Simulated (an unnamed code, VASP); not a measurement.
# Si7Se16 (V_Si): VASP beside the unnamed code

Aim: how closely do two programs agree when they are given the same cell, functional and k mesh? The cell is taken from a series of runs on this material, whose earlier steps may have relaxed, scaled, displaced or heated it; both programs get it as it stands.

Main program and level: unnamed code; plane waves, with VASP 6.6.1 beside it; HSE06.

In doubt: a hybrid run on one k-point, which bears on gaps, levels and energies.

## 1. The starting structure

The cell holds 23 atoms: 7 Si and 16 Se. Cell: a = 11.002 Å, b = 8.596 Å, c = 11.241 Å, α = 65.8°, β = 45.5°, γ = 68.7°. It derives from SiSe2 (SiSe2 (Ibam)). Nearest the centre at fractional (0.402, 0.401, 0.598): Se16 at 1.58 Å, Se21 at 1.61 Å, Se14 at 2.47 Å, Se9 at 2.48 Å, Si4 at 2.85 Å, Si6 at 2.96 Å, Se19 at 3.98 Å, Se20 at 4.00 Å. The cell carries charge −1.

As a file:

```xyz
23
Lattice="0.0000 9.3138 5.8558 6.2932 0.0000 5.8558 6.2932 9.3138 0.0000" Properties=species:S:1:pos:R:3 pbc="T T T"
Si    3.1652    4.6708    0.9669
Si    9.4406   13.9675    6.8308
Si    6.2966    9.3126   10.6469
Si    6.2942    9.3399    1.8530
Si    3.1473    4.6618    3.8947
Si    6.3014    9.3037    7.6641
Si    9.4572   13.9770    9.7907
Se    4.8186    5.2289    2.4540
Se    6.7219   11.0530    6.4160
Se   11.0270   14.7387    8.2898
Se    6.6609    1.7258    6.2533
Se    5.9397   16.9253    6.2847
Se    1.4925    4.1094    2.4295
Se    5.9069    7.5638    6.3940
Se    7.8708   13.2047    8.3125
Se    7.5335    9.2100    3.7305
Se    9.8722   12.2830    5.3459
Se    8.0473    9.0135    9.2351
Se    3.7742   12.3234    5.3757
Se    8.8670    6.3309    5.3662
Se    5.0310    9.4949    3.7107
Se    2.6991    6.3418    5.3561
Se    4.5444    9.5790    9.2268
```

## 2. The unnamed code: single point, HSE06

The unnamed code runs on its default PAW (the set named soft_2) files.

With cell and atoms fixed, the geometry can't cause a difference; cores, projectors, grids and the points listed under the comparison can.

The input, input.yaml:

```yaml
crystal:
  checkpoint: "../qm1_M1.relax_smeared.run"
  host: checkpoint
total_charge: -1
basis:
  ecutwfc: 420
  xc_grid: 2
hamiltonian:
  xc: hse06
kpoints:
  mp_grid: { grid: [1, 1, 1] }
magnetization:
  spin_polarized: true
  initial_magnetization: 1
  spin_locking: { lock_magnetization: hard }
scf:
  occupations: { method: fermi_dirac, width: 0.01 }
  max_iter: 60
output:
  forces: true
  charged_corrections:
    epsilon: [4.23, 4.78, 6.73]
    static_epsilon: [4.53, 5.06, 10.02]
    defect_position: [0.401961, 0.401318, 0.598494]
  eigenvalues: true
  eigenstates: { localisation: true }
  populations: true
  efg: {}
  write_density: true
  write_potential: true
  volumetric_format: npy
checkpoint:
  read: "../qm1_M1.relax_smeared.run"
  write: "../qm1_M1.hyb.run"
  compress: false
  write_wavefunctions: false
  write_every: 100000
```

The run is started by

```
> dft run input.yaml --threads 4 --pin off --max-ram 9420MiB --backend cpu --events-out ev --progress --plain --runs-dir out
```

Numbers of over 12 decimals in the logs are rounded to 6 here.

The log of the run:

```text
Warning: checkpoint.read: hamiltonian.xc differs: saved pbesol, current hse06; the SCF iterates under this deck's functional from the saved state
crystal.checkpoint: the structure is that of <dir>, a `relax` run, at its step 13: its result, under pbesol at a charge of -1 e; 23 atoms read, 0 with a starting moment; this deck's functional is hse06; crystal.structure_sha256 for this input is
exact exchange: scf.exx.singularity resolves to wigner_seitz, which cuts the screened interaction at the faces of the exchange supercell's Wigner-Seitz cell, so that each pair interacts once, at the shortest of its separations (the periodic images that this leaves out come, for a point-like exchange hole, to about 0.023 eV on a filled level). The cut falls within the interaction's reach, and what an exchange supercel [...]
Engine: dft, aarch64-unknown-linux-gnu
Pseudopotentials: kind: paw
Pseudopotential: Si, paw, valence charge 4, recommended cutoff 420 eV (normal), Si.paw
Pseudopotential: Se, paw, valence charge 16, recommended cutoff 420 eV (normal), Se.paw
Functional definition: HSE06
  parameter a = 0.25
  parameter omega = 0.11/bohr
  exchange = pbe_x - a*pbe_x_sr(omega) + a*exact_x_sr(omega)
  correlation = pbe_c
Crystal: 23 atoms, lattice volume = 686.463 Å³
Basis set: ecut = 420 eV, 13429 PW (Γ), exchange–correlation on 150×120×160 points (8 copies of the dense FFT grid, shifted against one another)
Bands: 172, of which v1, the nominal top of the filled ones, is band 143 counted from 1 (142 counted from 0)
Symmetry: 1 space group operations
Space group: P1 (ITA 1), of the structure as read, at distance tolerance 8.8e-5 Å
Magnetic group: BNS 1.1 (UNI 1), of the structure as read, at distance tolerance 8.8e-5 Å
k-points: 1
Non-local potential: Si, projectors of the file, l = 0: 2, l = 1: 2, l = 2: 2
Non-local potential: Se, projectors of the file, l = 0: 2, l = 1: 2, l = 2: 3, l = 3: 1
PAW form: soft (Blöchl's): semilocal exchange-correlation on the pseudo side does not see the compensation charge
PAW frozen core: Si, regenerated for the run's functional, and the local potential with it (the file was generated under x = pbe(κ = 0.804, μ = 0.219515), c = pbe(β = 0.066725))
PAW frozen core: Se, regenerated for the run's functional, and the local potential with it (the file was generated under x = pbe(κ = 0.804, μ = 0.219515), c = pbe(β = 0.066725))
PAW one-centre angular grid: Si, 110 points (default); XC on 64 Gauss nodes
PAW one-centre angular grid: Se, 590 points (default); XC on 64 Gauss nodes
Initial density: read from a saved state, or passed on in memory by an earlier SCF of this step, an earlier step, the calling program or the single point that the run made first
Starting moments: Σ|m| = 1 μB on 23 of 23 sites; this step starts from the density that it was given
Initial wavefunctions: pseudopotential atomic-orbital guess
Functional: x = pbe(κ = 0.804, μ = 0.219515), c = pbe(β = 0.066725), warm-up for x = pbe(κ = 0.804, μ = 0.219515) + 0.25 (exact − pbe) at short range (hse, ω = 0.207870 Å⁻¹), c = pbe(β = 0.066725); HSE06 as pw.x's `hse` composes it (authors' and Libxc's form: `xc: wpbeh`)
iter 1 solved again at ethr=8.72e-6 eV; its pass at ethr=1.00e-1 eV (dr2=2.49e-2 eV) is discarded
SCF iter   1: F=—  HF=-91956.983313 eV  |F-HF|=—  |Δ(HF+E_count)|=         —  Δρ=6.31e-4 (↑6.31e-4 ↓6.25e-4)  dr2=1.02e-2  dr2_m=4.42e-5  M=1.000 μB ∫|m|=1.148 μB  β_m=0.30  ethr=8.72e-6  ⟨swp⟩=20.0  Hψ=3157  notcnv=2  reapply=2
preconditioner: auto → none  [insulator: Δε(μ)=0.333 eV  Ē_g=9.699 eV  σ=0.010 eV  W_gap=1.00  n_scr=142 (ndim 8)  ℏωp=15.8 eV  f_vac=0.200  D(μ)=0.00/eV (n_scr^D=0)]
SCF iter   2: F=—  HF=-91956.982846 eV  |F-HF|=—  |Δ(HF+E_count)|=   4.67e-4  Δρ=4.37e-4 (↑4.37e-4 ↓4.33e-4)  dr2=4.06e-3  dr2_m=2.68e-5  M=1.000 μB ∫|m|=1.149 μB  β_m=0.52  ethr=3.59e-6  ⟨swp⟩=5.0  Hψ=693  notcnv=0  defer=2
[...]
atom   5  Si V_zz =    +0.570377   η = 0.8048   by run symmetry: allowed
            electrostatic potential = -1353.715606 V   contact ρ = 12794.713982 e/Å³   contact ρ_s (e/Å³): all electrons -0.009242, valence -0.009118
  atom   6  Si V_zz =    -3.698552   η = 0.7637   by run symmetry: allowed
            electrostatic potential = -1354.466180 V   contact ρ = 12795.080853 e/Å³   contact ρ_s (e/Å³): all electrons -0.238953, valence -0.237300
  atom   7  Si V_zz =    +1.195814   η = 0.0677   by run symmetry: allowed
            electrostatic potential = -1353.917395 V   contact ρ = 12795.585162 e/Å³   contact ρ_s (e/Å³): all electrons -0.107457, valence -0.104318
  atom   8  Se V_zz =   -31.556291   η = 0.4648   by run symmetry: allowed
            electrostatic potential = -4706.657824 V   contact ρ = 262565.739379 e/Å³   contact ρ_s (e/Å³): all electrons -0.005852, valence -0.009489
  atom   9  Se V_zz =   -31.412326   η = 0.4995   by run symmetry: allowed
            electrostatic potential = -4707.788868 V   contact ρ = 262567.320402 e/Å³   contact ρ_s (e/Å³): all electrons +0.026487, valence -0.372345
  atom  10  Se V_zz =   -34.072113   η = 0.3898   by run symmetry: allowed
            electrostatic potential = -4706.637922 V   contact ρ = 262568.893597 e/Å³   contact ρ_s (e/Å³): all electrons +1.959789, valence +1.884271
  atom  11  Se V_zz =   -33.844667   η = 0.4709   by run symmetry: allowed
            electrostatic potential = -4706.695576 V   contact ρ = 262565.153559 e/Å³   contact ρ_s (e/Å³): all electrons -0.019764, valence -0.022579
  atom  12  Se V_zz =   -33.719330   η = 0.4696   by run symmetry: allowed
            electrostatic potential = -4706.700263 V   contact ρ = 262565.197019 e/Å³   contact ρ_s (e/Å³): all electrons -0.018081, valence -0.022317
  atom  13  Se V_zz =   -31.614653   η = 0.4623   by run symmetry: allowed
            electrostatic potential = -4706.660750 V   contact ρ = 262565.728071 e/Å³   contact ρ_s (e/Å³): all electrons -0.007038, valence -0.010677
  atom  14  Se V_zz =   -31.616673   η = 0.5008   by run symmetry: allowed
            electrostatic potential = -4707.763714 V   contact ρ = 262567.369329 e/Å³   contact ρ_s (e/Å³): all electrons +0.027416, valence -0.385629
  atom  15  Se V_zz =   -34.004909   η = 0.3949   by run symmetry: allowed
            electrostatic potential = -4706.635015 V   contact ρ = 262568.871677 e/Å³   contact ρ_s (e/Å³): all electrons +1.901128, valence +1.827575
  atom  16  Se V_zz =   -53.806255   η = 0.9140   by run symmetry: allowed
            electrostatic potential = -4706.576345 V   contact ρ = 262576.134717 e/Å³   contact ρ_s (e/Å³): all electrons -0.062030, valence -0.084202
  atom  17  Se V_zz =   -34.040849   η = 0.5747   by run symmetry: allowed
            electrostatic potential = -4706.748358 V   contact ρ = 262567.073883 e/Å³   contact ρ_s (e/Å³): all electrons -0.006672, valence -0.006114
  atom  18  Se V_zz =   -34.501818   η = 0.1811   by run symmetry: allowed
            electrostatic potential = -4706.926745 V   contact ρ = 262564.823824 e/Å³   contact ρ_s (e/Å³): all electrons -0.076655, valence -0.080722
  atom  19  Se V_zz =   -34.146460   η = 0.4364   by run symmetry: allowed
            electrostatic potential = -4706.760136 V   contact ρ = 262568.780650 e/Å³   contact ρ_s (e/Å³): all electrons +0.021382, valence +0.012907
  atom  20  Se V_zz =   -33.784286   η = 0.4420   by run symmetry: allowed
            electrostatic potential = -4706.751769 V   contact ρ = 262568.552966 e/Å³   contact ρ_s (e/Å³): all electrons +0.027740, valence +0.016707
  atom  21  Se V_zz =   -54.213452   η = 0.9220   by run symmetry: allowed
            electrostatic potential = -4706.597603 V   contact ρ = 262575.899143 e/Å³   contact ρ_s (e/Å³): all electrons -0.091536, valence -0.101343
  atom  22  Se V_zz =   -34.107885   η = 0.5728   by run symmetry: allowed
            electrostatic potential = -4706.754008 V   contact ρ = 262567.127599 e/Å³   contact ρ_s (e/Å³): all electrons -0.007019, valence -0.006887
  atom  23  Se V_zz =   -34.751942   η = 0.1717   by run symmetry: allowed
            electrostatic potential = -4706.918076 V   contact ρ = 262564.809984 e/Å³   contact ρ_s (e/Å³): all electrons -0.074925, valence -0.081252
--- Charged-cell corrections in eV (Makov–Payne, q = -1.000 e, ε = [4.230, 4.780, 6.730] of the electrons, [4.530, 5.060, 10.020] with the ions) ---
  F (periodic)     = -91984.531985  (uncorrected; the corrections below are reported, never added to it)
  E_corr1          = +0.450949  (monopole, q²α_M/2ε̄L, of the cell on which ε is isotropic)
  F Makov-Payne    = n/a  (the rows are of the electrons' constant alone; dft place-levels tells what screens the charge)
  no potential alignment in this run, which stands beside a crystal: run the host's input off dft write-host-input, and read the two finished runs by dft place-levels (neither reads a slab, a wire or a sheet, whose cell leaves a vacuum)
--- Band table (eV) ---
  k-point 0 ↑: bands = [... 139 lower, 3.4363, 3.4469, 4.0913, 4.1499, 6.5975, 6.7637, 7.1080, 7.2382, ... 25 higher]
  k-point 0 ↓: bands = [... 139 lower, 3.5427, 4.0056, 4.3068, 5.3779, 6.6022, 6.7745, 7.1183, 7.2514, ... 25 higher]
--- Löwdin populations: 23 sites ---
  site symbol       q [e]    m [muB]
     0     Si      3.3851    -0.0005
     1     Si      3.3839     0.0016
     2     Si      3.3830    -0.0032
     3     Si      3.3962    -0.0048
     4     Si      3.3781     0.0003
     5     Si      3.3971    -0.0383
     6     Si      3.4388     0.0349
     7     Se     16.2077     0.0032
     8     Se     16.3551     0.4251
     9     Se     16.1762     0.0321
    10     Se     16.2149     0.0022
    11     Se     16.2146     0.0034
    12     Se     16.2072     0.0032
    13     Se     16.3493     0.4403
    14     Se     16.1762     0.0312
    15     Se     16.1046     0.0194
    16     Se     16.1883    -0.0000
    17     Se     16.2648     0.0049
    18     Se     16.1731     0.0093
    19     Se     16.1728     0.0121
    20     Se     16.1105     0.0088
    21     Se     16.1897     0.0005
    22     Se     16.2675     0.0068
  spilling = 0.006545 (of n_electrons = 285.000000)
```

Elapsed: 96 s, on 4 threads of Arm Neoverse V2, shared host; peak memory 1.7 GiB.

[end of part 1 of 2]

[Lines on the potential files, build, host, timing and source positions are cut from VASP's logs without a mark.]

[Logs are printed without paths, hosts, clocks, repeated set-up lines and the standing remarks that a program may print on its own settings, such as how far it seeks lower states.]

[Hosts, paths, dates, database ids (printed as entryN), source tags and the programs' standing remarks are cut or masked in the printed files.]

[VASP runs that did not converge can be left out without a line of their own.]
